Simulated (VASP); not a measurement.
# AuBr (I4_1/amd) in VASP: single point with PBE

Aim: the single point of AuBr with PBE.

All numbers are computed with VASP 6.6.1; they aren't measurements. Logs are shortened: lines on timing, memory, paths and dates and some standing lists are left out, and cuts for length are marked.

## Step 1: The structure

It takes space group I4_1/amd (No. 141, tetragonal). Conventional cell: a = 7.455 Å, b = 7.455 Å, c = 9.355 Å, α = 90.00°, β = 90.00°, γ = 90.00°. Au (site symmetry 2/m) has 2 Br at 2.44 Å as nearest neighbours. Br (site symmetry 2mm) has 2 Au at 2.44 Å as nearest neighbours.

## Step 2: Single point, PBE

Contents of INCAR:

```
  ALGO = Fast
  EDIFF = 1E-6
  ENCUT = 520
  GGA = PE
  ISIF = 2
  ISMEAR = -1
  LASPH = True
  LCHARG = False
  LREAL = False
  LWAVE = False
  NBANDS = 46
  NELM = 100
  PREC = Accurate
  SIGMA = 0.1
```

Contents of KPOINTS:

```
k-points
0
Gamma
  6 6 6
```

Contents of POSCAR:

```
AuBr
1.0
   -3.7276190569      3.7276190569      4.6773524776
    3.7276190569     -3.7276190569      4.6773524776
    3.7276190569      3.7276190569     -4.6773524776
Au Br
4 4
Direct
    0.0000000000      0.0000000000      0.0000000000
    0.0000000000      0.5000000000      0.0000000000
    0.5000000000      0.0000000000      0.5000000000
    0.0000000000      0.0000000000      0.5000000000
    0.4181854968      0.1681854968      0.2500000000
    0.1681854968      0.4181854968      0.7500000000
    0.5818145032      0.8318145032      0.7500000000
    0.8318145032      0.5818145032      0.2500000000
```

Potentials or basis: VASP PAW PBE potentials, release 64 (Au, Br).

Started as:

```
$ cat potpaw_PBE.64/Au/POTCAR potpaw_PBE.64/Br/POTCAR > POTCAR
$ mpirun -np 1 vasp_std > vasp.out
```

OUTCAR:

```text
EDIFF = 1E-6
   ENCUT = 520
   GGA = PE
   ISIF = 2
   ISMEAR = -1
   LASPH = True
   LREAL = False
   NELM = 100
   PREC = Accurate

 ion  position               nearest neighbor table
   1  0.000  0.000  0.000-   5 2.44   7 2.44   2 3.52   4 3.52   4 3.52   2 3.52
   2  0.000  0.500  0.000-   6 2.44   8 2.44   1 3.52   3 3.52   1 3.52   3 3.52
   3  0.500  0.000  0.500-   5 2.44   7 2.44   2 3.52   4 3.52   4 3.52   2 3.52
   4  0.000  0.000  0.500-   6 2.44   8 2.44   1 3.52   3 3.52   1 3.52   3 3.52
   5  0.418  0.168  0.250-   1 2.44   3 2.44
   6  0.168  0.418  0.750-   2 2.44   4 2.44
   7  0.582  0.832  0.750-   1 2.44   3 2.44
   8  0.832  0.582  0.250-   2 2.44   4 2.44

  LATTYP: Found a body centered tetragonal cell.
 ALAT       =     7.4552381138
 C/A-ratio  =     1.2547828537

  Lattice vectors:

 A1 = (  -3.7276190569,   3.7276190569,   4.6773524776)
 A2 = (   3.7276190569,  -3.7276190569,   4.6773524776)
 A3 = (   3.7276190569,   3.7276190569,  -4.6773524776)

Analysis of symmetry for initial positions (statically):
=====================================================================
 Subroutine PRICEL returns:
 Original cell was already a primitive cell.

 Routine SETGRP: Setting up the symmetry group for a
 body centered tetragonal supercell.

 Subroutine GETGRP returns: Found 16 space group operations
 (whereof  4 operations were pure point group operations)
 out of a pool of 16 trial point group operations.

The static configuration has the point symmetry C_2h.
 The point group associated with its full space group is D_4h.

Analysis of symmetry for dynamics (positions and initial velocities):
=====================================================================
 Subroutine PRICEL returns:
 Original cell was already a primitive cell.

 Routine SETGRP: Setting up the symmetry group for a
 body centered tetragonal supercell.

 Subroutine GETGRP returns: Found 16 space group operations
 (whereof  4 operations were pure point group operations)
 out of a pool of 16 trial point group operations.

The dynamic configuration has the point symmetry C_2h.
 The point group associated with its full space group is D_4h.

 Subroutine INISYM returns: Found 16 space group operations
 (whereof  4 operations are pure point group operations),
 and found     1 'primitive' translations

----------------------------------------------------------------------------------------

                                     Primitive cell

  volume of cell :     259.9699

  direct lattice vectors                    reciprocal lattice vectors
    -3.727619057  3.727619057  4.677352478     0.000000000  0.134133878  0.106898080
     3.727619057 -3.727619057  4.677352478     0.134133878  0.000000000  0.106898080
     3.727619057  3.727619057 -4.677352478     0.134133878  0.134133878  0.000000000

  length of vectors
     7.047546656  7.047546656  7.047546656     0.171519960  0.171519960  0.189693950

  position of ions in fractional coordinates (direct lattice)
     0.000000000  0.000000000  0.000000000
     0.000000000  0.500000000  0.000000000
     0.500000000  0.000000000  0.500000000
     0.000000000  0.000000000  0.500000000
     0.418185497  0.168185497  0.250000000
     0.168185497  0.418185497  0.750000000
     0.581814503  0.831814503  0.750000000
     0.831814503  0.581814503  0.250000000

  ion indices of the primitive-cell ions
   primitive index   ion index
                 1           1
                 2           2
                 3           3
                 4           4
                 5           5
                 6           6
                 7           7
                 8           8

----------------------------------------------------------------------------------------

 KPOINTS: k-points

Automatic generation of k-mesh.
 Grid dimensions read from file:
 generate k-points for:    6    6    6

 Generating k-lattice:

  Cartesian coordinates                     Fractional coordinates (reciprocal lattice)
     0.000000000  0.022355646  0.017816347     0.166666667  0.000000000  0.000000000
     0.022355646  0.000000000  0.017816347     0.000000000  0.166666667  0.000000000
     0.022355646  0.022355646  0.000000000     0.000000000  0.000000000  0.166666667

  Length of vectors
     0.028586660  0.028586660  0.031615658

  Shift w.r.t. Gamma in fractional coordinates (k-lattice)
     0.000000000  0.000000000  0.000000000

 Subroutine IBZKPT returns following result:
 ===========================================

 Found     30 irreducible k-points:

 Following reciprocal coordinates:
            Coordinates               Weight
  0.000000  0.000000  0.000000      1.000000
  0.166667 -0.000000  0.000000      8.000000
  0.333333 -0.000000  0.000000      8.000000
  0.500000 -0.000000  0.000000      4.000000
  0.166667  0.166667  0.000000      8.000000
  0.333333  0.166667  0.000000     16.000000
[... 16 lines left out ...]
 -0.333333 -0.333333  0.166667      8.000000
 -0.166667 -0.333333  0.166667      8.000000
 [... further k-points ...]
   k-points           NKPTS =     30   k-points in BZ     NKDIM =     30   number of bands    NBANDS=     46
   number of dos      NEDOS =    301   number of ions     NIONS =      8
   total plane-waves  NPLWV = 157464
   dimension x,y,z NGX =    54 NGY =   54 NGZ =   54
   dimension x,y,z NGXF=   108 NGYF=  108 NGZF=  108
   ions per type =               4   4
   NGX,Y,Z   is equivalent  to a cutoff of  12.74, 12.74, 12.74 a.u.
   NGXF,Y,Z  is equivalent  to a cutoff of  25.48, 25.48, 25.48 a.u.
 SYSTEM =  unknown system
   PREC   = accura    normal or accurate (medium, high low for compatibility)
   ISTART =      0    job   : 0-new  1-cont  2-samecut
   ICHARG =      2    charge: 1-file 2-atom 10-const
   ISPIN  =      1    spin polarized calculation?
   LNONCOLLINEAR =      F non collinear calculations
   LSORBIT =      F    spin-orbit coupling
   LASPH  =      T    aspherical Exc in radial PAW
   ENCUT  =  520.0 eV  38.22 Ry    6.18 a.u.  13.10 13.10 13.10*2*pi/ulx,y,z
   NELM   =    100;   NELMIN=  2; NELMDL= -5     # of ELM steps
   EDIFF  = 0.1E-05   stopping-criterion for ELM
   LREAL  =      F    real-space projection
   EDIFFG = 0.1E-04   stopping-criterion for IOM
   NSW    =      0    number of steps for IOM
   IBRION =     -1    ionic relax: 0-MD 1-quasi-New 2-CG
   NFREE  =      0    steps in history (QN), initial steepest desc. (CG)
   ISIF   =      2    stress and relaxation
   ISYM   =      2    0-nonsym 1-usesym 2-fastsym
   POTIM  = 0.5000    time-step for ionic-motion
   TEBEG  =    0.0;   TEEND  =   0.0 temperature during run
   PSTRESS=    0.0 pullay stress
   NELECT =      72.0000    total number of electrons
   NUPDOWN=      -1.0000    fix difference up-down
   EMIN   =  10.00;   EMAX   =-10.00  energy-range for DOS
   EFERMI =   0.00;   METHOD = LEGACY
   ISMEAR =    -1;   SIGMA  =   0.10  broadening in eV -4-tet -1-fermi 0-gaus
   EFERMI_NEDOS =   21; number of points for ismear=-14 and -15
   IALGO  =     68    algorithm
   IMIX   =      4    mixing-type and parameters
     AMIX     =   0.40;   BMIX     =  1.00
     AMIX_MAG =   1.60;   BMIX_MAG =  1.00
  volume/ion in A,a.u.               =      32.50       219.30
  Fermi-wavevector in a.u.,A,eV,Ry     =   1.067115  2.016555 15.493427  1.138735
  Thomas-Fermi vector in A             =   2.202721
   LORBIT       =      0    0 simple, 1 ext, 2 COOP (PROOUT), +10 PAW based schemes
   GGA     = PE    functional components
   LHFCALC =     F    Hartree Fock is set to
   AEXX    =    0.0000 exact exchange contribution
   IVDW    =     0    specifies the selected vdW correction
   LEPSILON=     F    determine dielectric tensor
   LRPA    =     F    only Hartree local field effects (RPA)
 non-spin polarized calculation
 RMM-DIIS sequential band-by-band and
  energy-cutoff  :      520.00
  volume of cell :      259.97
 maximum number of plane-waves:      7024
 NGX is ok and might be reduce to    54
   NGX = 27   NGY = 27   NGZ = 27

 number of electron      72.0000008 magnetization

 Free energy of the ion-electron system (eV)
  ---------------------------------------------------
  ext. energy  EPLUGINS =         0.00000000
  ---------------------------------------------------
  free energy    TOTEN  =       -20.46212490 eV

  energy without entropy =      -20.46211628  energy(sigma->0) =      -20.46212059

 E-fermi :   2.1015     XC(G=0):  -8.3092

 val. band max:        1.0082534302   @ k =   0.0000   0.0000   0.0000
 cond. band min:       3.0934483602   @ k =   0.0000   0.0000   0.0000
 fundamental gap:      2.0851949300
 Fermi energy:         2.1015010578

 k-point     1 :       0.0000    0.0000    0.0000
  band No.  band energies     occupation
      1     -14.1875      2.00000
      2     -14.0332      2.00000
      3     -13.6758      2.00000
      4     -13.6574      2.00000
      5      -4.8248      2.00000
      6      -4.8248      2.00000
[... 38 lines left out ...]
     45       8.5823      0.00000
     46       8.8578      0.00000

 k-point     2 :       0.1667   -0.0000    0.0000
  band No.  band energies     occupation
      1     -14.1607      2.00000
      2     -14.0265      2.00000
      3     -13.7026      2.00000
      4     -13.6698      2.00000
      5      -4.8314      2.00000
      6      -4.7456      2.00000
[... 38 lines left out ...]
     45       8.2259      0.00000
     46       9.2713      0.00000

 k-point     3 :       0.3333   -0.0000    0.0000
  band No.  band energies     occupation
      1     -14.1015      2.00000
      2     -13.9978      2.00000
      3     -13.7822      2.00000
      4     -13.6893      2.00000
      5      -4.8445      2.00000
      6      -4.5308      2.00000
[... 1018 lines left out ...]
     45       7.7789      0.00000
     46       7.7895      0.00000

 k-point    24 :      -0.1667   -0.3333    0.1667
  band No.  band energies     occupation
      1     -14.0927      2.00000
      2     -14.0428      2.00000
      3     -13.7573      2.00000
      4     -13.6739      2.00000
      5      -4.8517      2.00000
      6      -4.7716      2.00000
[... 38 lines left out ...]
     45       7.4711      0.00000
     46       8.8379      0.00000

 [... further k-points ...]

------------------------ aborting loop because EDIFF is reached ----------------------------------------

  FORCE on cell =-STRESS in cart. coord.  units (eV):
  Direction    XX          YY          ZZ          XY          YZ          ZX
  --------------------------------------------------------------------------------------
  -------------------------------------------------------------------------------------
  Total       -0.0505966     -0.0505966     -0.0695565      0.0000000      0.0000000      0.0000000
  in kB       -0.3118236     -0.3118236     -0.4286720      0.0000000      0.0000000      0.0000000
  external PRESSURE =      -0.3507731 kB  Pullay stress =       0.0000000 kB

 VOLUME and BASIS-vectors are now :
 -----------------------------------------------------------------------------
  energy-cutoff  :      520.00
  volume of cell :      259.97
      direct lattice vectors                 reciprocal lattice vectors
    -3.727619057  3.727619057  4.677352478     0.000000000  0.134133878  0.106898080
     3.727619057 -3.727619057  4.677352478     0.134133878  0.000000000  0.106898080
     3.727619057  3.727619057 -4.677352478     0.134133878  0.134133878  0.000000000

 POSITION                                       TOTAL-FORCE (eV/Angst)
 -----------------------------------------------------------------------------------
      0.00000      0.00000      0.00000         0.000000      0.000000      0.000000
      1.86381     -1.86381      2.33868         0.000000      0.000000      0.000000
      0.00000      3.72762      0.00000         0.000000      0.000000     -0.000000
      1.86381      1.86381     -2.33868         0.000000      0.000000     -0.000000
      0.00000      1.86381      1.57333        -0.000000      0.000000     -0.004707
      3.72762      1.86381     -0.76535         0.000000     -0.000000     -0.004707
      3.72762      1.86381      3.10403         0.000000     -0.000000      0.004707
      0.00000      1.86381      5.44270        -0.000000      0.000000      0.004707
 -----------------------------------------------------------------------------------
    total drift:                                0.000000      0.000000     -0.000000

  FREE ENERGIE OF THE ION-ELECTRON SYSTEM (eV)
  ---------------------------------------------------
  free  energy   TOTEN  =       -20.4621249038 eV

  energy  without entropy=      -20.4621162815  energy(sigma->0) =      -20.46212059
```

It took 6.3 min on 1 thread of Intel Xeon Platinum 8488C (Sapphire Rapids), shared host; peak memory 0.57 GiB.

Results:

```
Free energy            : -20.4621 eV
Pressure               : 0.0 GPa
Largest force          : 0.005 eV/Å
Band gap on the k mesh : 2.09 eV, direct
```

Forces on the atoms (eV/Å):
```
Au   0.000  0.000  0.000
Au   0.000  0.000  0.000
Au   0.000  0.000  0.000
Au   0.000  0.000  0.000
Br   0.000  0.000 -0.005
Br   0.000  0.000 -0.005
Br   0.000  0.000  0.005
Br   0.000  0.000  0.005
```

Levels at points of the mesh, in eV from the valence-band top:
```tsv
k point	band 32	band 33	band 34	band 35	band 36	band 37	band 38	band 39	band 40	band 41
(0.00, 0.00, 0.00)	-0.76	-0.76	-0.49	-0.49	0.00	2.09	2.56	3.63	4.04	4.04
(0.50, 0.00, 0.00)	-1.34	-0.88	-0.61	-0.52	-0.25	2.78	3.13	3.66	3.88	3.90
(0.50, 0.50, 0.00)	-1.14	-1.01	-1.01	-0.40	-0.40	2.97	2.97	3.01	3.01	4.53
(0.50, 0.50, 0.50)	-1.47	-0.97	-0.97	-0.15	-0.15	2.58	2.58	3.89	3.89	5.93
```

Caveat: spin-orbit coupling is left out, which moves the levels of the heavy elements.
